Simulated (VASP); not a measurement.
# Zr2Au (I4/mmm) in VASP: further runs

Runs on Zr2Au. Level: r2SCAN. Tasks: single point.

Program: VASP 6.6.1. These are calculated values, not measurements. Logs are shortened: lines on timing, memory, paths and dates and some standing lists are left out, and cuts for length are marked.

### Step 1. The cell of the first run

Symmetry: I4/mmm, No. 139, tetragonal system. The conventional cell has a = 3.293 Å, b = 3.293 Å, c = 11.696 Å, α = 90.00°, β = 90.00°, γ = 90.00°. Zr (site symmetry 4mm) has 5 Au at 2.99 to 3.98 Å and 9 Zr at 3.14 to 3.74 Å within 4.0 Å. Au (site symmetry 4/mmm) has 10 Zr at 2.99 to 3.98 Å and 4 Au at 3.29 Å within 4.0 Å.

### Step 2. Single point, r2SCAN

POSCAR

```
Zr2Au
1.0
   -1.6466614322      1.6466614322      5.8482110067
    1.6466614322     -1.6466614322      5.8482110067
    1.6466614322      1.6466614322     -5.8482110067
Zr Au
2 1
Direct
    0.3403134972      0.3403134972      0.0000000000
    0.6596865028      0.6596865028      0.0000000000
    0.0000000000      0.0000000000      0.0000000000
```

INCAR.step1

```
PREC = Accurate ; ENCUT = 520
ISMEAR = -1 ; SIGMA = 0.1
LREAL = F ; LASPH = T
NELM = 100 ; NBANDS = 24
GGA = PE ; ALGO = Normal
EDIFF = 1E-4 ; LWAVE = T
LCHARG = F
```

INCAR.step2

```
PREC = Accurate ; ENCUT = 520
EDIFF = 1E-6 ; ISMEAR = -1
SIGMA = 0.1 ; LREAL = F
LASPH = T ; NELM = 100
ALGO = Normal ; ISIF = 2
LWAVE = F ; LCHARG = F
METAGGA = R2SCAN ; LMIXTAU = T
NBANDS = 24 ; ISTART = 1
```

KPOINTS

```
Automatic mesh
0
Gamma
  10 10 10
```

Potentials or basis: VASP PAW PBE potentials, release 64 (Zr_sv, Au).

On the command line:

```sh
cat potpaw_PBE.64/Zr_sv/POTCAR potpaw_PBE.64/Au/POTCAR > POTCAR
cp INCAR.step1 INCAR
mpirun -np 1 vasp_std > vasp.out
cp INCAR.step2 INCAR
mpirun -np 1 vasp_std > vasp.out
```

OUTCAR:

```text
PREC = Accurate
   ENCUT = 520
   EDIFF = 1E-6
   ISMEAR = -1
   LREAL = F
   LASPH = T
   NELM = 100
   ISIF = 2
   METAGGA = R2SCAN
   ISTART = 1

 ion  position               nearest neighbor table
   1  0.340  0.340  0.000-   3 2.99   3 2.99   3 2.99   3 2.99   2 3.14   2 3.14   2 3.14   2 3.14
                             2 3.74
   2  0.660  0.660  0.000-   3 2.99   3 2.99   3 2.99   3 2.99   1 3.14   1 3.14   1 3.14   1 3.14
                             1 3.74
   3  0.000  0.000  0.000-   2 2.99   1 2.99   2 2.99   1 2.99   2 2.99   1 2.99   1 2.99   2 2.99

  LATTYP: Found a body centered tetragonal cell.
 ALAT       =     3.2933228644
 C/A-ratio  =     3.5515564355

  Lattice vectors:

 A1 = (  -1.6466614322,   1.6466614322,   5.8482110067)
 A2 = (   1.6466614322,  -1.6466614322,   5.8482110067)
 A3 = (   1.6466614322,   1.6466614322,  -5.8482110067)

Analysis of symmetry for initial positions (statically):
=====================================================================
 Subroutine PRICEL returns:
 Original cell was already a primitive cell.

 Routine SETGRP: Setting up the symmetry group for a
 body centered tetragonal supercell.

 Subroutine GETGRP returns: Found 16 space group operations
 (whereof 16 operations were pure point group operations)
 out of a pool of 16 trial point group operations.

The static configuration has the point symmetry D_4h.

Analysis of symmetry for dynamics (positions and initial velocities):
=====================================================================
 Subroutine PRICEL returns:
 Original cell was already a primitive cell.

 Routine SETGRP: Setting up the symmetry group for a
 body centered tetragonal supercell.

 Subroutine GETGRP returns: Found 16 space group operations
 (whereof 16 operations were pure point group operations)
 out of a pool of 16 trial point group operations.

The dynamic configuration has the point symmetry D_4h.

 Subroutine INISYM returns: Found 16 space group operations
 (whereof 16 operations are pure point group operations),
 and found     1 'primitive' translations

----------------------------------------------------------------------------------------

                                     Primitive cell

  volume of cell :      63.4296

  direct lattice vectors                    reciprocal lattice vectors
    -1.646661432  1.646661432  5.848211007     0.000000000  0.303644690  0.085496231
     1.646661432 -1.646661432  5.848211007     0.303644690  0.000000000  0.085496231
     1.646661432  1.646661432 -5.848211007     0.303644690  0.303644690  0.000000000

  length of vectors
     6.294804185  6.294804185  6.294804185     0.315451586  0.315451586  0.429418439

  position of ions in fractional coordinates (direct lattice)
     0.340313497  0.340313497  0.000000000
     0.659686503  0.659686503  0.000000000
     0.000000000  0.000000000  0.000000000

  ion indices of the primitive-cell ions
   primitive index   ion index
                 1           1
                 2           2
                 3           3

----------------------------------------------------------------------------------------

 KPOINTS: Automatic mesh

Automatic generation of k-mesh.
 Grid dimensions read from file:
 generate k-points for:   10   10   10

 Generating k-lattice:

  Cartesian coordinates                     Fractional coordinates (reciprocal lattice)
     0.000000000  0.030364469  0.008549623     0.100000000 -0.000000000  0.000000000
     0.030364469  0.000000000  0.008549623    -0.000000000  0.100000000  0.000000000
     0.030364469  0.030364469  0.000000000     0.000000000  0.000000000  0.100000000

  Length of vectors
     0.031545159  0.031545159  0.042941844

  Shift w.r.t. Gamma in fractional coordinates (k-lattice)
     0.000000000  0.000000000  0.000000000

 Subroutine IBZKPT returns following result:
 ===========================================

 Found    102 irreducible k-points:

 Following reciprocal coordinates:
            Coordinates               Weight
  0.000000  0.000000  0.000000      1.000000
  0.100000 -0.000000  0.000000      8.000000
  0.200000 -0.000000  0.000000      8.000000
  0.300000 -0.000000  0.000000      8.000000
  0.400000 -0.000000  0.000000      8.000000
  0.500000  0.000000  0.000000      4.000000
[... 16 lines left out ...]
  0.300000  0.300000  0.000000      8.000000
  0.400000  0.300000  0.000000     16.000000
 [... further k-points ...]
   k-points           NKPTS =    102   k-points in BZ     NKDIM =    102   number of bands    NBANDS=     24
   number of dos      NEDOS =    301   number of ions     NIONS =      3
   total plane-waves  NPLWV = 110592
   dimension x,y,z NGX =    48 NGY =   48 NGZ =   48
   dimension x,y,z NGXF=    96 NGYF=   96 NGZF=   96
   ions per type =               2   1
   NGX,Y,Z   is equivalent  to a cutoff of  12.68, 12.68, 12.68 a.u.
   NGXF,Y,Z  is equivalent  to a cutoff of  25.35, 25.35, 25.35 a.u.
 SYSTEM =  unknown system
   PREC   = accura    normal or accurate (medium, high low for compatibility)
   ISTART =      1    job   : 0-new  1-cont  2-samecut
   ICHARG =      0    charge: 1-file 2-atom 10-const
   ISPIN  =      1    spin polarized calculation?
   LNONCOLLINEAR =      F non collinear calculations
   LSORBIT =      F    spin-orbit coupling
   LASPH  =      T    aspherical Exc in radial PAW
   ENCUT  =  520.0 eV  38.22 Ry    6.18 a.u.  11.70 11.70 11.70*2*pi/ulx,y,z
   NELM   =    100;   NELMIN=  2; NELMDL=  0     # of ELM steps
   EDIFF  = 0.1E-05   stopping-criterion for ELM
   LREAL  =      F    real-space projection
   EDIFFG = 0.1E-04   stopping-criterion for IOM
   NSW    =      0    number of steps for IOM
   IBRION =     -1    ionic relax: 0-MD 1-quasi-New 2-CG
   NFREE  =      0    steps in history (QN), initial steepest desc. (CG)
   ISIF   =      2    stress and relaxation
   ISYM   =      2    0-nonsym 1-usesym 2-fastsym
   POTIM  = 0.5000    time-step for ionic-motion
   TEBEG  =    0.0;   TEEND  =   0.0 temperature during run
   PSTRESS=    0.0 pullay stress
   NELECT =      35.0000    total number of electrons
   NUPDOWN=      -1.0000    fix difference up-down
   EMIN   =  10.00;   EMAX   =-10.00  energy-range for DOS
   EFERMI =   0.00;   METHOD = LEGACY
   ISMEAR =    -1;   SIGMA  =   0.10  broadening in eV -4-tet -1-fermi 0-gaus
   EFERMI_NEDOS =   21; number of points for ismear=-14 and -15
   IALGO  =     38    algorithm
   IMIX   =      4    mixing-type and parameters
     AMIX     =   0.40;   BMIX     =  1.00
     AMIX_MAG =   1.60;   BMIX_MAG =  1.00
  volume/ion in A,a.u.               =      21.14       142.68
  Fermi-wavevector in a.u.,A,eV,Ry     =   1.342766  2.537460 24.531579  1.803020
  Thomas-Fermi vector in A             =   2.470894
   LORBIT       =      0    0 simple, 1 ext, 2 COOP (PROOUT), +10 PAW based schemes
   METAGGA = R2SCAN    functional components
   LHFCALC =     F    Hartree Fock is set to
   AEXX    =    0.0000 exact exchange contribution
   IVDW    =     0    specifies the selected vdW correction
   LEPSILON=     F    determine dielectric tensor
   LRPA    =     F    only Hartree local field effects (RPA)
 non-spin polarized calculation
  energy-cutoff  :      520.00
  volume of cell :       63.43
 maximum number of plane-waves:      1734
   NGX = 23   NGY = 23   NGZ = 23

 number of electron      34.9999999 magnetization

 Free energy of the ion-electron system (eV)
  ---------------------------------------------------
  ext. energy  EPLUGINS =         0.00000000
  ---------------------------------------------------
  free energy    TOTEN  =       -97.51820861 eV

  energy without entropy =      -97.46782634  energy(sigma->0) =      -97.49301747

 E-fermi :   9.3634     XC(G=0): -12.4483

 val. band max:        9.3544864147   @ k =  -0.2000   0.4000   0.2000
 cond. band min:       9.3848345008   @ k =   0.3000   0.2000   0.0000
 fundamental gap:      0.0303480861
 Fermi energy:         9.3633824149

 k-point     1 :       0.0000    0.0000    0.0000
  band No.  band energies     occupation
      1     -41.4548      2.00000
      2     -41.3286      2.00000
      3     -19.0217      2.00000
      4     -18.6308      2.00000
      5     -18.6308      2.00000
      6     -18.4701      2.00000
[... 16 lines left out ...]
     23      12.0724      0.00000
     24      12.3468      0.00000

 k-point     2 :       0.1000   -0.0000    0.0000
  band No.  band energies     occupation
      1     -41.4482      2.00000
      2     -41.3283      2.00000
      3     -19.0124      2.00000
      4     -18.6910      2.00000
      5     -18.6214      2.00000
      6     -18.4542      2.00000
[... 16 lines left out ...]
     23      12.6941      0.00000
     24      13.0569      0.00000

 k-point     3 :       0.2000   -0.0000    0.0000
  band No.  band energies     occupation
      1     -41.4303      2.00000
      2     -41.3282      2.00000
      3     -18.9965      2.00000
      4     -18.8172      2.00000
      5     -18.5953      2.00000
      6     -18.5296      2.00000
[... 16 lines left out ...]
     23      13.1710      0.00000
     24      13.4421      0.00000

 k-point     4 :       0.3000   -0.0000    0.0000
  band No.  band energies     occupation
      1     -41.4051      2.00000
      2     -41.3310      2.00000
      3     -19.0079      2.00000
      4     -18.9508      2.00000
      5     -18.5991      2.00000
      6     -18.5579      2.00000
[... 16 lines left out ...]
     23      13.4324      0.00000
     24      13.5421      0.00000

 k-point     5 :       0.4000   -0.0000    0.0000
  band No.  band energies     occupation
      1     -41.3785      2.00000
      2     -41.3395      2.00000
      3     -19.0567      2.00000
      4     -19.0483      2.00000
      5     -18.5980      2.00000
      6     -18.5164      2.00000
[... 16 lines left out ...]
     23      13.2552      0.00000
     24      13.7557      0.00000

 k-point     6 :       0.5000    0.0000    0.0000
  band No.  band energies     occupation
      1     -41.3571      2.00000
      2     -41.3540      2.00000
      3     -19.0853      2.00000
      4     -19.0826      2.00000
      5     -18.5680      2.00000
      6     -18.5305      2.00000
[... 16 lines left out ...]
     23      13.1301      0.00000
     24      13.7143      0.00000
[... 379 lines left out ...]
 k-point    21 :      -0.3000    0.2000   -0.0000
  band No.  band energies     occupation
      1     -41.3867      2.00000
      2     -41.3249      2.00000
      3     -18.9884      2.00000
      4     -18.9090      2.00000
      5     -18.7274      2.00000
      6     -18.6298      2.00000
[... 16 lines left out ...]
     23      12.4059      0.00000
     24      12.8258      0.00000

 k-point    22 :      -0.2000    0.2000    0.0000
  band No.  band energies     occupation
      1     -41.4088      2.00000
      2     -41.3249      2.00000
      3     -18.9794      2.00000
      4     -18.7849      2.00000
      5     -18.7646      2.00000
      6     -18.5725      2.00000
[... 16 lines left out ...]
     23      12.2427      0.00000
     24      12.3123      0.00000

 k-point    23 :       0.3000    0.3000    0.0000
  band No.  band energies     occupation
      1     -41.3656      2.00000
      2     -41.3240      2.00000
      3     -18.9734      2.00000
      4     -18.9206      2.00000
      5     -18.8160      2.00000
      6     -18.6341      2.00000
[... 16 lines left out ...]
     23      12.6482      0.00000
     24      13.4060      0.00000

 k-point    24 :       0.4000    0.3000    0.0000
  band No.  band energies     occupation
      1     -41.3461      2.00000
      2     -41.3256      2.00000
      3     -19.0094      2.00000
      4     -18.9999      2.00000
      5     -18.7769      2.00000
      6     -18.6530      2.00000
[... 16 lines left out ...]
     23      13.3811      0.00000
     24      13.9690      0.00000

 [... further k-points ...]

------------------------ aborting loop because EDIFF is reached ----------------------------------------

  FORCE on cell =-STRESS in cart. coord.  units (eV):
  Direction    XX          YY          ZZ          XY          YZ          ZX
  --------------------------------------------------------------------------------------
  -------------------------------------------------------------------------------------
  Total       -0.0217878     -0.0217878     -0.0174474      0.0000000     -0.0000000      0.0000000
  in kB       -0.5503415     -0.5503415     -0.4407075      0.0000000     -0.0000000      0.0000000
  external PRESSURE =      -0.5137968 kB  Pullay stress =       0.0000000 kB

 VOLUME and BASIS-vectors are now :
 -----------------------------------------------------------------------------
  energy-cutoff  :      520.00
  volume of cell :       63.43
      direct lattice vectors                 reciprocal lattice vectors
    -1.646661432  1.646661432  5.848211007     0.000000000  0.303644690  0.085496231
     1.646661432 -1.646661432  5.848211007     0.303644690  0.000000000  0.085496231
     1.646661432  1.646661432 -5.848211007     0.303644690  0.303644690  0.000000000

 POSITION                                       TOTAL-FORCE (eV/Angst)
 -----------------------------------------------------------------------------------
      0.00000      0.00000      3.98045         0.000000      0.000000      0.000696
      0.00000      0.00000      7.71597        -0.000000     -0.000000     -0.000696
      0.00000      0.00000      0.00000         0.000000      0.000000     -0.000000
 -----------------------------------------------------------------------------------
    total drift:                               -0.000000     -0.000000      0.000000

  FREE ENERGIE OF THE ION-ELECTRON SYSTEM (eV)
  ---------------------------------------------------
  free  energy   TOTEN  =       -97.5182086088 eV

  energy  without entropy=      -97.4678263384  energy(sigma->0) =      -97.49301747
```

Wall time 10 min (1 thread of Intel Xeon 6975P-C (Granite Rapids), shared host); peak memory 0.46 GiB.

Results:

* Free energy: -97.5182 eV
* Pressure: -0.1 GPa
* Band gap on the k mesh: zero (an odd number of electrons rules out a gap without spin polarisation)

Caveat: the PAW data sets were made with another functional, which shifts forces and pressure a little; spin-orbit coupling is left out, which moves the levels of the heavy elements.

(Part 1 of 2 ends here.)

The gap in the log of VASP goes by the Fermi energy; the results here count the filled bands.